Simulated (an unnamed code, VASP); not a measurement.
# Cross-check of Te24Mo11W (Mo0.91W0.09Te2, orthorhombic Td) between VASP and the unnamed code, part 2 of 2

One calculation is typed for both programs; each brings its own data sets. How far apart do they land? The cell is invented: As first built, before any earlier steps moved the atoms or strained the cell (in the runner's words): 3x1x1 conventional cells of the Te2W type (36 atoms: 11 Mo, 24 Te, 1 W); Mo/W share their sites, the best of 600 random draws by like-pair counts in two shells; start lattice of Te2W; atoms moved at random by 0.02 A. It may not be a known or stable phase. Of the first pair: The structure shown is the start of the unnamed-code relaxation below; VASP solves that cell, so the two are compared at the walk's first step.

VASP 6.6.1 and the unnamed code.

So far: Set-up; the unnamed code: relaxation, LDA.

### 3. VASP: single point, LDA, start cell, pair 1

Level of this step: LDA, no spin polarisation; plane waves and PAW (Mo_sv, Te, W); invented cell (VASP).

The same cell, functional (in two slightly different forms), mesh and smearing now go to VASP, with its own data sets.

Lines of VASP's logs that name or quote its potential files are left out.

Input file INCAR:

```
SYSTEM = Te24Mo11W
PREC = Accurate
ENCUT = 520
EDIFF = 1E-06
NELM = 120
ISMEAR = 1
SIGMA = 0.15
LREAL = Auto
ALGO = Normal
GGA = PW92
NBANDS = 180
LASPH = .TRUE.
LORBIT = 11
LWAVE = .FALSE.
LCHARG = .FALSE.
ISIF = 2
ISYM = 0
GGA_COMPAT = .FALSE.
EFERMI = MIDGAP
KPAR = 4
```

Input file POSCAR:

```
Te24Mo11W
1.0
   10.4880000000      0.0000000000      0.0000000000
    0.0000000000      6.2820000000      0.0000000000
    0.0000000000      0.0000000000     14.0700000000
Mo Te W
11 24 1
Direct
    0.0019832189      0.4584527221      0.0134683724
    0.1658562166      0.0980579433      0.9995309168
    0.0012299771      0.9002387775      0.5002132196
    0.3335430969      0.4584845591      0.0142999289
    0.5014874142      0.5412766635      0.5148116560
    0.4979500381      0.0974052849      0.9992110874
    0.3344965675      0.8950334288      0.5010874200
    0.6669717773      0.4564469914      0.0137313433
    0.8343630816      0.5421680993      0.5121179815
    0.8320652174      0.0966730341      0.9999431414
    0.6655034325      0.9020375677      0.4993034826
    0.1661899314      0.7099331423      0.9031982942
    0.9991037376      0.2943011780      0.4016915423
    0.9969965675      0.6440624005      0.6542928216
    0.1639778795      0.3588825215      0.1560909737
    0.1671052632      0.1466252786      0.6104264392
    0.9989130435      0.8544571792      0.1086567164
    0.0005244088      0.1998567335      0.8583866382
    0.1678489703      0.7991244826      0.3626581379
    0.5022406560      0.7057306590      0.9029708600
    0.3320270786      0.2918178924      0.4039516702
    0.3305968726      0.6471824260      0.6560909737
    0.4997520976      0.3582935371      0.1583724236
    0.5005720824      0.1537726839      0.6102771855
    0.3321796339      0.8548869787      0.1079815210
    0.3351639969      0.1997930595      0.8593176972
    0.5001620900      0.8005571474      0.3617697228
    0.8349446987      0.7065425024      0.9031911869
    0.6648741419      0.2947309774      0.3998365316
    0.6685068650      0.6440942375      0.6527434257
    0.8344107551      0.3530722700      0.1544420753
    0.8299294432      0.1459248647      0.6109310590
    0.6665141114      0.8526265521      0.1096588486
    0.6677440885      0.1950811843      0.8591897655
    0.8282704043      0.7992040751      0.3592110874
    0.1662757437      0.5431868832      0.5167519545
```

Input file KPOINTS:

```
Points of the shifted mesh
16
Reciprocal
 0.2500000000  0.1250000000  0.2500000000 1
 0.2500000000  0.1250000000  0.7500000000 1
 0.2500000000  0.3750000000  0.2500000000 1
 0.2500000000  0.3750000000  0.7500000000 1
 0.2500000000  0.6250000000  0.2500000000 1
 0.2500000000  0.6250000000  0.7500000000 1
 0.2500000000  0.8750000000  0.2500000000 1
 0.2500000000  0.8750000000  0.7500000000 1
 0.7500000000  0.1250000000  0.2500000000 1
 0.7500000000  0.1250000000  0.7500000000 1
 0.7500000000  0.3750000000  0.2500000000 1
 0.7500000000  0.3750000000  0.7500000000 1
 0.7500000000  0.6250000000  0.2500000000 1
 0.7500000000  0.6250000000  0.7500000000 1
 0.7500000000  0.8750000000  0.2500000000 1
 0.7500000000  0.8750000000  0.7500000000 1
```

PAW data sets: Mo_sv, Te and W (LDA family, release 64).

Run with:

```bash
$ mpirun -np 4 vasp_std
```

Numbers of over 12 decimals in the logs are rounded to 6 here.

What it wrote:

```text
[banner, memory and clock lines left out]
running    4 mpi-ranks, on    1 nodes
[...]
|                                                                             |
|               ----> ADVICE to this user running VASP <----                  |
|                                                                             |
|     You enforced a specific xc type in the INCAR file but a different       |
|     [... a line on the potential file left out ...]
|     I HOPE YOU KNOW WHAT YOU ARE DOING!                                     |
|                                                                             |

 LDA part: xc-table for (Slater(with rela. corr.)+PW92), standard interpolation
 POSCAR, INCAR and KPOINTS ok, starting setup
[...]
entering main loop
       N       E                     dE             d eps       ncg     rms          rms(c)
DAV:   1     0.257054244940E+04    0.25705E+04   -0.15199E+05  6896   0.151E+03
DAV:   2    -0.308297070120E+02   -0.26014E+04   -0.25269E+04  6960   0.354E+02
DAV:   3    -0.246312223670E+03   -0.21548E+03   -0.20747E+03  7216   0.848E+01
DAV:   4    -0.255684886803E+03   -0.93727E+01   -0.92312E+01  6856   0.162E+01
[...]
DAV:  21    -0.247573926534E+03    0.42274E-05   -0.86741E-06  6768   0.748E-03    0.287E-02
DAV:  22    -0.247573924843E+03    0.16907E-05   -0.39484E-06  5120   0.504E-03    0.174E-02
DAV:  23    -0.247573924184E+03    0.65938E-06   -0.24330E-06  4344   0.413E-03
   1 F= -.24757392E+03 E0= -.24757469E+03  d E =0.229537E-02
```

Hardware: 4 MPI ranks of AMD EPYC 9R45 (Zen 5), shared host.

Parts of OUTCAR (step 3):

```text
  Total      -25.8795055    -17.7582553    -24.8417283     -0.4090178     -1.4275380      1.3339061
  in kB      -44.7282439    -30.6920692    -42.9346257     -0.7069164     -2.4672522      2.3054257
  external PRESSURE =     -39.4516463 kB  Pullay stress =       0.0000000 kB

 POSITION                                       TOTAL-FORCE (eV/Angst)
 -----------------------------------------------------------------------------------
      0.02080      2.88000      0.18950        -0.214138     -0.177609      0.209466
      1.73950      0.61600     14.06340         0.086552      0.537632     -0.169176
      0.01290      5.65530      7.03800        -0.349142      0.000610     -0.291303
      3.49820      2.88020      0.20120        -0.045450     -0.169221      0.294442
      5.25960      3.40030      7.24340        -0.163494      0.052751      0.081223
      5.22250      0.61190     14.05890         0.324718      0.480277      0.152277
      3.50820      5.62260      7.05030        -0.047910      0.458030     -0.148418
      6.99520      2.86740      0.19320        -0.117606     -0.136083      0.390747
      8.75080      3.40590      7.20550        -0.214345     -0.172661      0.336739
      8.72670      0.60730     14.06920         0.200867      0.365693     -0.351958
      6.97980      5.66660      7.02520         0.058753     -0.070689      0.004100
      1.74300      4.45980     12.70800         0.097696     -0.223521      0.278538
     10.47860      1.84880      5.65180         0.111405     -0.037697      0.513083
     10.45650      4.04600      9.20590         0.072749     -0.070953     -0.365801
[...]
-----------------------------------------------------------------------------------
    total drift:                                0.010246     -0.000915      0.016403

  FREE ENERGIE OF THE ION-ELECTRON SYSTEM (eV)
  ---------------------------------------------------
  free  energy   TOTEN  =      -247.5739241835 eV

  energy  without entropy=     -247.5762195546  energy(sigma->0) =     -247.57468931

[... 3 further parts left out ...]
[key lines of the parts left out:]
E-fermi :   7.7999
```

This run has no spin polarisation, so a moment on Mo and W, if there is one, isn't seen.

### 4. Side by side

Known differences besides the potentials themselves: the data sets hold 552 valence electrons in the unnamed code (on its default PAW (the set named soft_2) files) and 304 in VASP; the cutoff is 420 eV in the unnamed code and 520 eV in VASP (PREC = Accurate, projectors in real space); VASP's log shows a relativistic correction to its local exchange, the unnamed code's none. Total energies have different zeros and are not compared.

Forces on 9 of the 36 atoms, those with the largest forces and the largest differences (eV/Å; atoms numbered as in POSCAR):

```
atom         unnamed x, y, z            VASP x, y, z
 Mo6     0.322, 0.492, 0.147     0.325, 0.480, 0.152
Te15   0.250, -0.074, -0.831   0.249, -0.073, -0.796
Te18    -0.065, 0.017, 0.682    -0.066, 0.018, 0.649
Te23  -0.014, -0.087, -1.216  -0.014, -0.088, -1.183
Te26    -0.192, 0.055, 0.511    -0.192, 0.056, 0.473
Te27   -0.135, -0.047, 0.158   -0.138, -0.046, 0.117
Te31   -0.045, 0.110, -0.671   -0.042, 0.110, -0.634
Te34    -0.113, 0.116, 0.571    -0.115, 0.114, 0.537
Te35     0.437, 0.130, 0.496     0.439, 0.131, 0.459
```

The forces differ by 14 meV/Å r.m.s., which is 5.1 % of the r.m.s. force of 0.283 eV/Å (both taken over all components).

### 5. The unnamed code: relaxation, LDA

This run makes the geometry at which the two programs are then compared. The cell compared in this pair holds 867.86 Å³, against 927.01 Å³ for the pair before.

The structure compared here is the end of the unnamed-code relaxation.

This is the run of step 2 again, met here at its other cell.

### 6. VASP: single point, LDA, relaxed cell, pair 2

The same cell, functional (in two slightly different forms), mesh and smearing now go to VASP, with its own data sets.

INCAR: that of step 3 with these lines changed.

```diff
@@ -2,3 +2,3 @@
 PREC = Accurate
-ENCUT = 520
+ENCUT = 600
 EDIFF = 1E-06
```

Input file POSCAR:

```
Te24Mo11W
1.0
   10.3039140000      0.0000310000      0.0000080000
    0.0000190000      6.2652670000      0.0015840000
    0.0000100000      0.0035470000     13.4433900000
Mo Te W
11 24 1
Direct
    0.9996600000      0.4569500000      0.0146300000
    0.1664000000      0.0989000000      0.9994900000
    0.0005000000      0.9009200000      0.4991800000
    0.3331300000      0.4569600000      0.0146300000
    0.5005100000      0.5426900000      0.5145500000
    0.4999900000      0.0989900000      0.9994900000
    0.3323000000      0.9009200000      0.4991900000
    0.6664000000      0.4570400000      0.0145900000
    0.8322800000      0.5426700000      0.5145400000
    0.8328100000      0.0989900000      0.9995000000
    0.6663800000      0.9006700000      0.4994100000
    0.1663900000      0.7072600000      0.9019500000
    0.9996000000      0.2933500000      0.4017600000
    0.9991700000      0.6459900000      0.6596100000
    0.1664000000      0.3534900000      0.1594500000
    0.1663900000      0.1521300000      0.6120000000
    0.9996100000      0.8484000000      0.1116800000
    0.9996400000      0.2001300000      0.8547900000
    0.1664000000      0.8003400000      0.3534800000
    0.4998300000      0.7073300000      0.9019700000
    0.3331900000      0.2933300000      0.4017600000
    0.3336200000      0.6460000000      0.6596200000
    0.4997900000      0.3535200000      0.1594700000
    0.4997200000      0.1508800000      0.6116900000
    0.3331900000      0.8484100000      0.1116700000
    0.3331500000      0.2001200000      0.8547900000
    0.4997000000      0.7998800000      0.3547000000
    0.8329600000      0.7073400000      0.9019800000
    0.6663900000      0.2925500000      0.4017700000
    0.6663900000      0.6462800000      0.6596300000
    0.8330000000      0.3535200000      0.1594800000
    0.8330700000      0.1508600000      0.6116800000
    0.6663900000      0.8483900000      0.1119200000
    0.6664000000      0.2002000000      0.8546200000
    0.8330800000      0.7999100000      0.3547000000
    0.1664100000      0.5447000000      0.5144500000
```

KPOINTS is that of step 3.

Run with:

```bash
$ mpirun -np 4 vasp_std
```

What it wrote:

```text
[banner, memory and clock lines left out]
running    4 mpi-ranks, on    1 nodes
[...]
[... a notice as in an earlier step ...]

 LDA part: xc-table for (Slater(with rela. corr.)+PW92), standard interpolation
 POSCAR, INCAR and KPOINTS ok, starting setup
[...]
entering main loop
       N       E                     dE             d eps       ncg     rms          rms(c)
DAV:   1     0.290683977254E+04    0.29068E+04   -0.16318E+05  6584   0.170E+03
DAV:   2    -0.154956639287E+02   -0.29223E+04   -0.28433E+04  6772   0.388E+02
DAV:   3    -0.245633621343E+03   -0.23014E+03   -0.22134E+03  7144   0.927E+01
DAV:   4    -0.255816159936E+03   -0.10183E+02   -0.99996E+01  6800   0.174E+01
[...]
DAV:  20    -0.248328940474E+03    0.11217E-05   -0.12621E-05  6688   0.104E-02    0.497E-02
DAV:  21    -0.248328938707E+03    0.17674E-05   -0.75482E-06  5976   0.734E-03    0.106E-02
DAV:  22    -0.248328938731E+03   -0.24327E-07   -0.95419E-07  3456   0.260E-03
   1 F= -.24832894E+03 E0= -.24834354E+03  d E =0.438047E-01
```

Hardware: 4 MPI ranks of AMD EPYC 9R45 (Zen 5), shared host.

OUTCAR, selected parts (step 6):

```text
  Total        0.7377790      0.9752294      0.7087779      0.0010346     -0.0185649     -0.0217731
  in kB        1.3620289      1.8003908      1.3084893      0.0019100     -0.0342730     -0.0401958
  external PRESSURE =       1.4903030 kB  Pullay stress =       0.0000000 kB

 POSITION                                       TOTAL-FORCE (eV/Angst)
 -----------------------------------------------------------------------------------
     10.30042      2.86300      0.19741         0.004798      0.019930      0.001879
      1.71458      0.62319     13.43669         0.000665     -0.024938      0.008611
      0.00517      5.64627      6.71210         0.007992      0.008106      0.008600
      3.43255      2.86304      0.19740         0.001516      0.020103      0.000434
      5.15723      3.40194      6.91816        -0.006144     -0.022545     -0.000672
      5.15187      0.62376     13.43669         0.001161     -0.023492      0.008810
      3.42401      5.64629      6.71224        -0.007710      0.008778      0.008578
      6.86654      2.86355      0.19687         0.002854      0.021625      0.003027
      8.57576      3.40182      6.91803         0.005800     -0.022552     -0.000147
      8.58121      0.62377     13.43683         0.002711     -0.025820      0.009670
      6.86634      5.64473      6.71520         0.003453      0.019463      0.008448
      1.71449      4.43438     12.12639        -0.006590     -0.000661     -0.016903
     10.29980      1.83937      5.40149        -0.001164      0.026558     -0.018960
     10.29538      4.04967      8.86843         0.021818     -0.010644      0.022068
[...]
-----------------------------------------------------------------------------------
    total drift:                               -0.048493      0.054884     -0.128581

  FREE ENERGIE OF THE ION-ELECTRON SYSTEM (eV)
  ---------------------------------------------------
  free  energy   TOTEN  =      -248.3289387312 eV

  energy  without entropy=     -248.3727433957  energy(sigma->0) =     -248.34354029

[... 2 further parts left out ...]
[key lines of the parts left out:]
E-fermi :   8.8159
```

The run ends at a pressure of 0.15 GPa, with forces up to 0.071 eV/Å.

### 7. Differences

What differs besides the data sets and the points named for the pairs above, as far as they apply: the data sets hold 552 valence electrons in the unnamed code (on its default PAW (the set named soft_2) files) and 304 in VASP; the cutoff is 420 eV in the unnamed code and 600 eV in VASP (PREC = Accurate, projectors in real space); the unnamed code's pressure holds a Pulay correction, VASP's none. Total energies have different zeros and are not compared.

The two programs side by side:

```
      quantity  unnamed  VASP  difference
pressure (GPa)    0.00  0.15       -0.15
```

The largest component of a force difference here is 70 meV/Å.

### 8. Outcome

- r.m.s. force difference (single point, LDA, start cell, pair 1): 5.1 % of the r.m.s. force
- r.m.s. force difference (single point, LDA, relaxed cell, pair 2): 20 meV/Å

In words: The r.m.s. force difference is 5.1 % of the r.m.s. force (single point, LDA, start cell, pair 1), beyond the 3 % picked in this series as the mark of a large difference. The data sets hold unlike numbers of valence electrons (552 in the unnamed code and 304 in VASP), so part of the differences may come from the potentials. What causes the difference of the single point, LDA, start cell, pair 1 pair stays open here. What causes the difference of the single point, LDA, relaxed cell, pair 2 pair stays open here. Such differences can come from data sets, numerical settings and the points named under the comparisons, not from the functional's error against experiment.

[Lines on the potential files, build, host, timing and source positions are cut from VASP's logs without a mark.]

[Logs are printed without paths, hosts, clocks, repeated set-up lines and the standing remarks that a program may print on its own settings, such as how far it seeks lower states.]

[Hosts, paths, dates, database ids (printed as entryN), source tags and the programs' standing remarks are cut or masked in the printed files.]

[VASP runs that did not converge can be left out without a line of their own.]
